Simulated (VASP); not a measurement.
# The defect Ni_Mg in MgH2 (P4_2/mnm), part 2 of 11

How easily does the defect Ni_Mg form in MgH2 (P4_2/mnm)? The host is relaxed first, then a supercell is run with and without the defect. The start is a computed cell from the Materials Project.

VASP 6.6.1, plane waves and PAW; the level of theory is named at each step.

So far. Step 2 (Relaxing the host crystal): The run ended after 3 ionic steps, 0.001 eV below its first step, once forces and stress met EDIFFG = -0.02. The relaxed cell has a = 4.454, c = 2.986 Å (conventional setting).

## (3) Screening in the host

Level of this step: PBEsol; plane waves and PAW (Mg, H) (VASP).

Charged cells interact with their images through the host's screening, so the correction needs its dielectric constant.

Input file INCAR:

```
SYSTEM = MgH2
PREC = Accurate
ENCUT = 300
EDIFF = 1E-08
NELM = 120
ISMEAR = 0
SIGMA = 0.05
LREAL = .FALSE.
ALGO = Normal
GGA = PS
NBANDS = 10
LWAVE = .FALSE.
LCHARG = .FALSE.
LEPSILON = .TRUE.
IBRION = 8
NSW = 1
```

Input file POSCAR:

```
MgH2
1.0
    4.4544050348      0.0000000000      0.0000000000
    0.0000000000      4.4544050348      0.0000000000
    0.0000000000      0.0000000000      2.9864337807
Mg H
2 4
Direct
    0.5000000000      0.5000000000      0.5000000000
    0.0000000000      0.0000000000      0.0000000000
    0.6956240547      0.6956240547      0.0000000000
    0.8043759453      0.1956240547      0.5000000000
    0.3043759453      0.3043759453      0.0000000000
    0.1956240547      0.8043759453      0.5000000000
```

Input file KPOINTS:

```
Automatic mesh
0
Gamma
4 4 5
0 0 0
```

Potentials, in the order of the species: Mg and H (PBE family, release 64).

The run is started by

```
export OMP_NUM_THREADS=5
mpirun -np 1 vasp_std
```

Output:

```text
[banner, memory and clock lines left out]
running    1 mpi-ranks, on    1 nodes
 distrk:  each k-point on    1 cores,    1 groups
 distr:  one band on    1 cores,    1 groups
 Offloading initialized ...    1 GPUs detected
 POSCAR found type information on POSCAR MgH
 POSCAR found :  2 types and       6 ions
 [... a notice as in an earlier step ...]

 LDA part: xc-table for (Slater+PW92), standard interpolation
 POSCAR, INCAR and KPOINTS ok, starting setup
 FFT: planning ... GRIDC
 FFT: planning ... GRID_SOFT
 FFT: planning ... GRID
 WAVECAR not read
 entering main loop
       N       E                     dE             d eps       ncg     rms          rms(c)
DAV:   1    -0.602359984123E+01   -0.60236E+01   -0.22598E+03   368   0.379E+02
DAV:   2    -0.183582471878E+02   -0.12335E+02   -0.12172E+02   482   0.647E+01
DAV:   3    -0.187962024786E+02   -0.43796E+00   -0.43771E+00   450   0.126E+01
DAV:   4    -0.187973330933E+02   -0.11306E-02   -0.11306E-02   432   0.689E-01
DAV:   5    -0.187973411198E+02   -0.80264E-05   -0.80264E-05   418   0.569E-02    0.607E+00
DAV:   6    -0.179811985212E+02    0.81614E+00   -0.56449E-01   394   0.367E+00    0.317E+00
DAV:   7    -0.176845464492E+02    0.29665E+00   -0.77446E-01   388   0.459E+00    0.476E-01
DAV:   8    -0.176889952904E+02   -0.44488E-02   -0.13892E-02   384   0.756E-01    0.932E-02
DAV:   9    -0.176887705254E+02    0.22476E-03   -0.56558E-04   420   0.130E-01    0.167E-02
DAV:  10    -0.176887809738E+02   -0.10448E-04   -0.27751E-05   402   0.357E-02    0.115E-02
DAV:  11    -0.176887791542E+02    0.18196E-05   -0.68895E-06   388   0.114E-02    0.168E-03
DAV:  12    -0.176887790697E+02    0.84519E-07   -0.19964E-07   396   0.289E-03    0.157E-04
DAV:  13    -0.176887790737E+02   -0.39685E-08   -0.48240E-09   242   0.495E-04
   1 F= -.17688779E+02 E0= -.17688779E+02  d E =-.370458E-11
 Linear response reoptimize wavefunctions to high precision
DAV:   1    -0.176887790734E+02    0.27194E-09   -0.46851E-10   316   0.123E-04
DAV:   2    -0.176887790734E+02   -0.19540E-11   -0.19626E-11   216   0.319E-05
 Linear response G [H, r] |phi>, progress :
  Direction:   1
       N       E                     dE             d eps       ncg     rms
RMM:   1    -0.674953723580E+02   -0.67495E+02   -0.27095E+02   860   0.344E+01
RMM:   2    -0.262246796893E+02    0.41271E+02   -0.35127E+00   582   0.927E+00
RMM:   3    -0.262316879281E+02   -0.70082E-02   -0.10497E-02   621   0.554E-01
RMM:   4    -0.262317491297E+02   -0.61202E-04   -0.82705E-05   637   0.514E-02
RMM:   5    -0.262317499721E+02   -0.84238E-06   -0.17393E-06   630   0.719E-03
RMM:   6    -0.262317499869E+02   -0.14818E-07   -0.15278E-07   662   0.136E-03
RMM:   7    -0.262317499920E+02   -0.50777E-08   -0.16342E-07   574   0.541E-04
RMM:   8    -0.262317499879E+02    0.40301E-08   -0.10166E-07   487   0.417E-04
RMM:   9    -0.262317499920E+02   -0.40799E-08   -0.45104E-08   442   0.413E-04
 Linear response G [H, r] |phi>, progress :
  Direction:   2
       N       E                     dE             d eps       ncg     rms
RMM:   1    -0.356106482573E+02   -0.35611E+02    0.92238E+00   794   0.284E+01
RMM:   2    -0.336079957658E+02    0.20027E+01   -0.84726E-01   585   0.572E+00
RMM:   3    -0.336091015418E+02   -0.11058E-02   -0.29868E-03   601   0.333E-01
RMM:   4    -0.336091105078E+02   -0.89660E-05   -0.24914E-05   612   0.329E-02
RMM:   5    -0.336091107155E+02   -0.20769E-06   -0.62805E-07   617   0.430E-03
RMM:   6    -0.336091107170E+02   -0.15497E-08   -0.18721E-07   640   0.905E-04
RMM:   7    -0.336091107186E+02   -0.15587E-08   -0.18744E-07   533   0.438E-04
RMM:   8    -0.336091107179E+02    0.72808E-09   -0.18033E-07   421   0.381E-04
RMM:   9    -0.336091107189E+02   -0.10824E-08   -0.18517E-07   400   0.385E-04
RMM:  10    -0.336091107173E+02    0.15964E-08    0.35703E-07   372   0.380E-04
RMM:  11    -0.336091106995E+02    0.17851E-07    0.32761E-06   330   0.384E-04
 Linear response G [H, r] |phi>, progress :
  Direction:   3
       N       E                     dE             d eps       ncg     rms
RMM:   1    -0.300415014996E+02   -0.30042E+02   -0.18758E+00   662   0.250E+01
RMM:   2    -0.298290425452E+02    0.21246E+00   -0.40599E-01   569   0.357E+00
RMM:   3    -0.298311433223E+02   -0.21008E-02   -0.13095E-03   584   0.209E-01
RMM:   4    -0.298311495567E+02   -0.62345E-05   -0.12264E-05   601   0.205E-02
RMM:   5    -0.298311496483E+02   -0.91599E-07   -0.33438E-07   571   0.291E-03
RMM:   6    -0.298311496500E+02   -0.16149E-08   -0.15099E-07   529   0.660E-04
RMM:   7    -0.298311496500E+02   -0.22595E-11   -0.14507E-07   436   0.379E-04
RMM:   8    -0.298311496500E+02   -0.21714E-10   -0.14738E-07   349   0.348E-04
RMM:   9    -0.298311496500E+02   -0.26120E-10   -0.14989E-07   314   0.348E-04
RMM:  10    -0.298311496501E+02   -0.12800E-09   -0.15280E-07   312   0.348E-04
 Linear response to external field (no local field effect), progress :
  Direction:   1
       N       E                     dE             d eps       ncg     rms          rms(c)
RMM:   1    -0.427961037751E+00   -0.42796E+00   -0.72473E-01   751   0.259E+00
RMM:   2    -0.430620692249E+00   -0.26597E-02   -0.16554E-03   580   0.265E-01
RMM:   3    -0.430628924062E+00   -0.82318E-05   -0.73088E-06   575   0.178E-02
RMM:   4    -0.430628968294E+00   -0.44233E-07   -0.77467E-08   592   0.185E-03
RMM:   5    -0.430628968814E+00   -0.51916E-09   -0.39515E-09   578   0.264E-04
 change of polarisation eV/A/(eV/A) component  1 :     0.861     0.039    -0.063
 dielectric tensor                  component  1 :     3.630     0.120    -0.192
 Linear response to external field (no local field effect), progress :
  Direction:   2
       N       E                     dE             d eps       ncg     rms          rms(c)
RMM:   1    -0.638203258011E+00   -0.63820E+00   -0.10496E+00   752   0.269E+00
RMM:   2    -0.640414057808E+00   -0.22108E-02   -0.16273E-03   585   0.263E-01
RMM:   3    -0.640422154095E+00   -0.80963E-05   -0.72430E-06   581   0.182E-02
RMM:   4    -0.640422196208E+00   -0.42113E-07   -0.83186E-08   594   0.193E-03
RMM:   5    -0.640422196811E+00   -0.60347E-09   -0.39510E-09   578   0.275E-04
 change of polarisation eV/A/(eV/A) component  2 :     0.039     1.281    -0.252
 dielectric tensor                  component  2 :     0.120     4.911    -0.768
 Linear response to external field (no local field effect), progress :
  Direction:   3
       N       E                     dE             d eps       ncg     rms          rms(c)
RMM:   1    -0.537744276868E+00   -0.53774E+00   -0.81311E-01   640   0.263E+00
RMM:   2    -0.539953237298E+00   -0.22090E-02   -0.20709E-03   562   0.271E-01
[...]
RMM:   2    -0.535517367706E+00   -0.24352E-02   -0.16413E-03   866   0.265E-01    0.956E-01
RMM:   3    -0.531087329019E+00    0.44300E-02   -0.36355E-03   863   0.387E-01    0.569E-01
RMM:   4    -0.568749760467E+00   -0.37662E-01   -0.78766E-03   852   0.581E-01    0.504E-02
RMM:   5    -0.571444180550E+00   -0.26944E-02   -0.70534E-05   878   0.570E-02    0.851E-03
RMM:   6    -0.571727693871E+00   -0.28351E-03    0.65284E-06   903   0.809E-03    0.354E-03
RMM:   7    -0.571882677698E+00   -0.15498E-03    0.77356E-06   897   0.498E-03    0.381E-04
RMM:   8    -0.571887016533E+00   -0.43388E-05   -0.10923E-06   928   0.708E-04    0.201E-04
RMM:   9    -0.571886070267E+00    0.94627E-06    0.37351E-07   899   0.211E-04    0.343E-05
RMM:  10    -0.571885322747E+00    0.74752E-06    0.80313E-09   691   0.545E-05    0.955E-06
 change of polarisation eV/A/(eV/A) component  1 :     1.033     0.039     0.019
 dielectric tensor                  component  1 :     4.156     0.118     0.057
 Linear response to external field, progress :
  Direction:   2
       N       E                     dE             d eps       ncg     rms          rms(c)
RMM:   1    -0.533082152090E+00   -0.53308E+00   -0.88718E-01  1112   0.264E+00
RMM:   2    -0.535517376192E+00   -0.24352E-02   -0.16413E-03   866   0.265E-01    0.956E-01
RMM:   3    -0.531087426194E+00    0.44299E-02   -0.36363E-03   863   0.387E-01    0.569E-01
RMM:   4    -0.568750554410E+00   -0.37663E-01   -0.78843E-03   850   0.581E-01    0.504E-02
RMM:   5    -0.571444184036E+00   -0.26936E-02   -0.70408E-05   877   0.570E-02    0.851E-03
RMM:   6    -0.571727703195E+00   -0.28352E-03    0.65990E-06   904   0.809E-03    0.354E-03
RMM:   7    -0.571882691014E+00   -0.15499E-03    0.77729E-06   893   0.498E-03    0.381E-04
RMM:   8    -0.571887033537E+00   -0.43425E-05   -0.10798E-06   924   0.708E-04    0.201E-04
RMM:   9    -0.571886088981E+00    0.94456E-06    0.37381E-07   905   0.210E-04    0.343E-05
RMM:  10    -0.571885340571E+00    0.74841E-06    0.57321E-09   690   0.542E-05    0.955E-06
 change of polarisation eV/A/(eV/A) component  2 :     0.039     1.033    -0.155
 dielectric tensor                  component  2 :     0.118     4.156    -0.472
 Linear response to external field, progress :
  Direction:   3
       N       E                     dE             d eps       ncg     rms          rms(c)
RMM:   1    -0.537744276868E+00   -0.53774E+00   -0.81311E-01   640   0.263E+00
RMM:   2    -0.539953224875E+00   -0.22089E-02   -0.20707E-03   562   0.271E-01    0.100E+00
RMM:   3    -0.532831261623E+00    0.71220E-02   -0.48240E-03   545   0.434E-01    0.592E-01
RMM:   4    -0.572844987754E+00   -0.40014E-01   -0.10633E-02   557   0.649E-01    0.436E-02
RMM:   5    -0.575009014701E+00   -0.21640E-02   -0.47700E-05   557   0.517E-02    0.531E-03
RMM:   6    -0.575393670141E+00   -0.38466E-03   -0.10376E-06   576   0.745E-03    0.744E-04
RMM:   7    -0.575396290947E+00   -0.26208E-05   -0.17033E-08   572   0.117E-03    0.875E-05
RMM:   8    -0.575406305484E+00   -0.10015E-04   -0.16832E-09   528   0.144E-04    0.183E-05
RMM:   9    -0.575406586781E+00   -0.28130E-06    0.23501E-11   261   0.337E-05    0.411E-06
 change of polarisation eV/A/(eV/A) component  3 :    -0.061    -0.247     1.031
 dielectric tensor                  component  3 :    -0.187    -0.753     4.149
 Linear response DOF=            4
 Linear response progress:
  Degree of freedom:   1/  4
       N       E                     dE             d eps       ncg     rms          rms(c)
RMM:   1    -0.444781679693E-02   -0.44478E-02   -0.19693E-04  1463   0.549E-01
RMM:   2    -0.264689416464E-02    0.18009E-02   -0.82137E-04   940   0.132E-01    0.422E-02
RMM:   3    -0.254343178439E-02    0.10346E-03    0.39072E-05   983   0.213E-02    0.259E-02
RMM:   4    -0.251574322015E-02    0.27689E-04   -0.30654E-05   947   0.274E-02    0.270E-03
RMM:   5    -0.250779752329E-02    0.79457E-05   -0.12953E-06   977   0.489E-03    0.493E-04
RMM:   6    -0.250777625638E-02    0.21267E-07   -0.17306E-06   976   0.622E-04    0.193E-04
RMM:   7    -0.250789607686E-02   -0.11982E-06   -0.73883E-07   985   0.232E-04    0.548E-05
RMM:   8    -0.250788355421E-02    0.12523E-07   -0.15990E-07   999   0.740E-05    0.625E-06
RMM:   9    -0.250788853955E-02   -0.49853E-08   -0.76272E-08  1028   0.970E-06    0.219E-06
 first order change of Fermi-energy   0.41397E-02
 force on displaced ion       1 direction 1 :  -6.487   0.254   0.000
 Born effective charge ion    1 direction 1 :   1.833  -0.114   0.000
 Linear response progress:
  Degree of freedom:   2/  4
       N       E                     dE             d eps       ncg     rms          rms(c)
RMM:   1    -0.165853110497E-02   -0.16585E-02   -0.19073E-03   741   0.286E-01
RMM:   2    -0.166459143840E-02   -0.60603E-05   -0.43047E-05   662   0.382E-02    0.245E-02
RMM:   3    -0.166190487189E-02    0.26866E-05   -0.43299E-06   666   0.117E-02    0.146E-02
RMM:   4    -0.167296263282E-02   -0.11058E-04   -0.65534E-06   653   0.144E-02    0.174E-03
RMM:   5    -0.167154599098E-02    0.14166E-05   -0.13060E-07   678   0.262E-03    0.149E-04
RMM:   6    -0.167141870554E-02    0.12729E-06    0.62762E-10   676   0.156E-04    0.830E-05
RMM:   7    -0.167150670080E-02   -0.87995E-07    0.53593E-10   685   0.782E-05    0.541E-06
RMM:   8    -0.167150515495E-02    0.15459E-08    0.52055E-12   705   0.767E-06    0.162E-06
 first order change of Fermi-energy  -0.16274E-04
 force on displaced ion       1 direction 3 :  -0.000   0.000  -5.874
 Born effective charge ion    1 direction 3 :   0.000   0.000   1.927
 Linear response progress:
  Degree of freedom:   3/  4
       N       E                     dE             d eps       ncg     rms          rms(c)
RMM:   1    -0.171388689143E-01   -0.17139E-01   -0.77376E-03  1051   0.464E-01
RMM:   2    -0.166198286228E-01    0.51904E-03   -0.13850E-04   947   0.948E-02    0.929E-02
RMM:   3    -0.169315035296E-01   -0.31167E-03   -0.79690E-05   918   0.424E-02    0.517E-02
RMM:   4    -0.176174340597E-01   -0.68593E-03   -0.11337E-04   902   0.489E-02    0.531E-03
RMM:   5    -0.176695534095E-01   -0.52119E-04   -0.32666E-06  1003   0.886E-03    0.836E-04
RMM:   6    -0.176797677418E-01   -0.10214E-04   -0.18079E-08  1027   0.864E-04    0.293E-04
RMM:   7    -0.176794837486E-01    0.28399E-06    0.11625E-08  1022   0.385E-04    0.575E-05
RMM:   8    -0.176795450389E-01   -0.61290E-07    0.47958E-09  1051   0.766E-05    0.110E-05
RMM:   9    -0.176796294809E-01   -0.84442E-07    0.25474E-09  1057   0.133E-05    0.528E-06
RMM:  10    -0.176796337739E-01   -0.42930E-08    0.29277E-09  1064   0.884E-06    0.644E-07
 first order change of Fermi-energy  -0.22324E+00
 force on displaced ion       3 direction 1 :  -3.796  -2.728   0.000
 Born effective charge ion    3 direction 1 :  -0.918  -0.207   0.000
 Linear response progress:
  Degree of freedom:   4/  4
       N       E                     dE             d eps       ncg     rms          rms(c)
RMM:   1    -0.167714712492E-01   -0.16771E-01   -0.66594E-03   872   0.435E-01
RMM:   2    -0.164334327691E-01    0.33804E-03   -0.12646E-04   863   0.715E-02    0.990E-02
RMM:   3    -0.168193141791E-01   -0.38588E-03   -0.44088E-05   798   0.361E-02    0.568E-02
RMM:   4    -0.177155636374E-01   -0.89625E-03   -0.89385E-05   763   0.500E-02    0.186E-03
RMM:   5    -0.177100670025E-01    0.54966E-05   -0.15811E-06   904   0.819E-03    0.411E-04
RMM:   6    -0.177142135361E-01   -0.41465E-05   -0.16590E-08   905   0.737E-04    0.128E-04
RMM:   7    -0.177151664895E-01   -0.95295E-06   -0.15339E-09   910   0.201E-04    0.405E-05
RMM:   8    -0.177146414949E-01    0.52499E-06    0.55424E-10   930   0.387E-05    0.513E-06
RMM:   9    -0.177146003686E-01    0.41126E-07   -0.56095E-10   933   0.699E-06    0.562E-07
RMM:  10    -0.177145974756E-01    0.28930E-08    0.20693E-12   692   0.164E-06    0.205E-07
 first order change of Fermi-energy  -0.16346E-03
 force on displaced ion       3 direction 3 :   0.000   0.000  -3.889
 Born effective charge ion    3 direction 3 :  -0.000  -0.000  -0.957
 Born effective charges drift removed
 Linear response finished
```

The job ended after 2.3 min (1 × NVIDIA H100 80GB HBM3, 81559 MiB with 1 MPI rank of AMD EPYC 7R13 (Zen 3), card shared with another run, shared host; peak memory 1.7 GiB).

(Part 2 of 11 ends here.)

[Lines on the potential files, build, host, timing and source positions are cut from VASP's logs without a mark.]

[Logs are printed without paths, hosts, clocks, repeated set-up lines and the standing remarks that a program may print on its own settings, such as how far it seeks lower states.]

[Hosts, paths, dates, database ids (printed as entryN), source tags and the programs' standing remarks are cut or masked in the printed files.]

[In band tables of VASP the shares of atoms and orbitals are scaled to a sum of 1 inside the atoms' spheres.]

[Runs that stopped without an error message from VASP are left out.]
